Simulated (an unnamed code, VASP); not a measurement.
# Cross-check of HfO2 between VASP and the unnamed code, part 2 of 2

Wanted: the spread between two codes on one cell, functional and k mesh. The cell is taken from a series of runs on this material, whose earlier steps may have relaxed, scaled, displaced or heated it; both programs get it as it stands.

VASP 6.6.1 and the unnamed code.

So far. Step 5 (VASP: single point, PBE, pair 2): The run ends at a pressure of 1.37 GPa.

## 7. Comparison

What differs besides the data sets and the points named for the pairs above, as far as they apply: the data sets hold 38 valence electrons in the unnamed code (on its default PAW (the set named soft_2) files) and 22 in VASP. Total energies have different zeros and are not compared.

Compared:

| quantity | unnamed code | VASP | difference |
| --- | --- | --- | --- |
| gap on the k mesh (eV) | 3.796 | 3.812 | -0.016 |

A gap on the mesh is an upper bound, since the band edges may lie between its points; neither run holds spin-orbit coupling, which can move the band edges of a compound of Hf.

## 8. VASP: single point, PBE, pair 3

A single point takes one fixed geometry, so differences don't come from the geometry; what else differs is listed under the comparison. The cell compared in this pair holds 34.46 Å³, against 32.45 Å³ for the pair before.

Input file INCAR:

```
SYSTEM = HfO2
PREC = Accurate
ENCUT = 520
EDIFF = 1E-06
NELM = 120
ISMEAR = 0
SIGMA = 0.01
LREAL = .FALSE.
ALGO = Normal
GGA = PE
NBANDS = 17
LASPH = .TRUE.
LORBIT = 11
LWAVE = .FALSE.
LCHARG = .FALSE.
ISIF = 2
GGA_COMPAT = .FALSE.
EFERMI = MIDGAP
```

Input file POSCAR:

```
HfO2
1.0
    0.0000000000      2.5828234291      2.5828234291
    2.5828234291      0.0000000000      2.5828234291
    2.5828234291      2.5828234291      0.0000000000
Hf O
1 2
Direct
    0.0000000000      0.0000000000      0.0000000000
    0.7500000000      0.7500000000      0.7500000000
    0.2500000000      0.2500000000      0.2500000000
```

Input file KPOINTS:

```
Automatic mesh
0
Gamma
8 8 8
0 0 0
```

The projector-augmented-wave data sets are Hf_pv and O (PBE family, release 64).

The run is started by

```
mpirun -np 1 vasp_std
```

Numbers of over 12 decimals in the logs are rounded to 6 here.

What it wrote:

```text
[... set-up lines as in an earlier step ...]
 entering main loop
       N       E                     dE             d eps       ncg     rms          rms(c)
DAV:   1     0.947470052319E+02    0.94747E+02   -0.12753E+04   986   0.128E+03
DAV:   2    -0.322053788447E+02   -0.12695E+03   -0.12464E+03  1312   0.297E+02
DAV:   3    -0.360500653428E+02   -0.38447E+01   -0.38369E+01  1133   0.476E+01
DAV:   4    -0.360734972646E+02   -0.23432E-01   -0.23425E-01  1320   0.409E+00
[...]
DAV:  11    -0.301771738853E+02    0.71183E-05   -0.19738E-04  1131   0.112E-01    0.212E-01
DAV:  12    -0.301771943755E+02   -0.20490E-04   -0.64774E-05  1043   0.550E-02    0.618E-02
DAV:  13    -0.301771952999E+02   -0.92432E-06   -0.19784E-06  1124   0.113E-02
   1 F= -.30177195E+02 E0= -.30177195E+02  d E =0.000000E+00
```

From OUTCAR (step 8):

```text
  Total       -2.6366889     -2.6366889     -2.6366889      0.0000000      0.0000000      0.0000000
  in kB     -122.5900807   -122.5900807   -122.5900807      0.0000000      0.0000000      0.0000000
  external PRESSURE =    -122.5900807 kB  Pullay stress =       0.0000000 kB

 POSITION                                       TOTAL-FORCE (eV/Angst)
 -----------------------------------------------------------------------------------
      0.00000      0.00000      0.00000         0.000000      0.000000     -0.000000
      3.87424      3.87424      3.87424        -0.000000     -0.000000     -0.000000
      1.29141      1.29141      1.29141         0.000000      0.000000      0.000000
 -----------------------------------------------------------------------------------
    total drift:                                0.000000      0.000000      0.000000

  FREE ENERGIE OF THE ION-ELECTRON SYSTEM (eV)
  ---------------------------------------------------
  free  energy   TOTEN  =       -30.1771952999 eV

  energy  without entropy=      -30.1771952999  energy(sigma->0) =      -30.17719530

[... 1 part as in an earlier step ...]

[... 2 further parts left out ...]
[key lines of the parts left out:]
E-fermi :   5.6340
```

The run ends at a pressure of -12.26 GPa.

## 9. The unnamed code: single point, PBE, pair 3

The same cell, functional and mesh now go to the unnamed code, which takes its cutoff from its data sets.

The cell is taken from a series of runs on this material, whose earlier steps may have relaxed, scaled, displaced or heated it; both programs get it as it stands.

Input file input.yaml:

```yaml
crystal:
  lattice:
    - [0.0, 2.5828234291, 2.5828234291]
    - [2.5828234291, 0.0, 2.5828234291]
    - [2.5828234291, 2.5828234291, 0.0]
  atoms:
    - { symbol: Hf, position: [0.0, 0.0, 0.0] }
    - { symbol: O, position: [0.75, 0.75, 0.75] }
    - { symbol: O, position: [0.25, 0.25, 0.25] }
kpoints:
  mp_grid: { grid: [8, 8, 8] }
scf:
  occupations: { method: fixed }
hamiltonian:
  xc: pbe
  pseudopotentials: { kind: paw }
output:
  optics:
    e_range: [0, 20]
    de: 0.05
    sigma: 0.1
    nscf_kmesh: { grid: [10, 10, 10] }
    bands: { spectra_wanted_up_to: 20 }
```

The run is started by

```
dft run input.yaml --threads 4 --pin off --max-ram 8192MiB --backend cpu --events-out ev --progress --plain --runs-dir out
```

What it wrote:

```text
[...]
Crystal: 3 atoms, lattice volume = 34.460 Å³
Basis set: ecut = 420 eV, 645 PW (Γ)
Bands: 23, of which v1, the nominal top of the filled ones, is band 19 counted from 1 (18 counted from 0)
Symmetry: 48 space group operations
[...]
k-points: 29 of 512
[...]
Fermi energy:    14.942024 eV
[...]
--- Band table (eV; the first three rows and the last of 29) ---
  k-point 0: bands = [... 15 lower, 9.8951, 14.3535, 14.3535, 14.3535, 18.6982, 18.6982, 20.2939, 24.7010]
  k-point 1: bands = [... 15 lower, 10.2795, 13.8956, 14.0895, 14.0895, 18.9535, 18.9535, 20.9089, 24.0778]
  k-point 2: bands = [... 15 lower, 11.1775, 12.9997, 13.5963, 13.5963, 19.3388, 19.3388, 21.6092, 23.5873]
  k-point 28: bands = [... 15 lower, 12.4771, 12.4771, 13.5939, 14.7510, 19.5502, 19.8487, 21.5555, 21.5555]
[key lines of the parts left out:]
SCF converged after 10 iterations
Free energy (F): -16861.370937 eV
```

Wall time 9.7 s (4 threads of Arm Neoverse V1, shared host); peak memory 0.75 GiB.

## 10. Side by side

What differs besides the data sets and the points named for the pairs above, as far as they apply: the data sets hold 38 valence electrons in the unnamed code (on its default PAW (the set named soft_2) files) and 22 in VASP. Total energies have different zeros and are not compared.

Compared:

| quantity | unnamed code | VASP | difference |
| --- | --- | --- | --- |
| gap on the k mesh (eV) | 3.648 | 3.648 | 0.000 |

A gap on the mesh is an upper bound, since the band edges may lie between its points; neither run holds spin-orbit coupling, which can move the band edges of a compound of Hf.

## 11. Outcome

| Quantity | Value |
| --- | --- |
| difference in gap on the k mesh (single point, PBE, pair 1) | -0.025 eV |
| difference in gap on the k mesh (single point, PBE, pair 2) | -0.016 eV |
| difference in gap on the k mesh (single point, PBE, pair 3) | 2.8e-4 eV |

What this shows: The difference in gap on the k mesh is -0.025 eV (single point, PBE, pair 1), within the 0.08 eV picked in this series as the mark of a large difference. The data sets hold unlike numbers of valence electrons (38 in the unnamed code and 22 in VASP), so part of the differences may come from the potentials. 1 further pair of this series is not shown here. How closely two codes agree says nothing of how well the functional describes the real material.

[Lines on the potential files, build, host, timing and source positions are cut from VASP's logs without a mark.]

[Logs are printed without paths, hosts, clocks, repeated set-up lines and the standing remarks that a program may print on its own settings, such as how far it seeks lower states.]

[Hosts, paths, dates, database ids (printed as entryN), source tags and the programs' standing remarks are cut or masked in the printed files.]

[VASP runs that did not converge can be left out without a line of their own.]
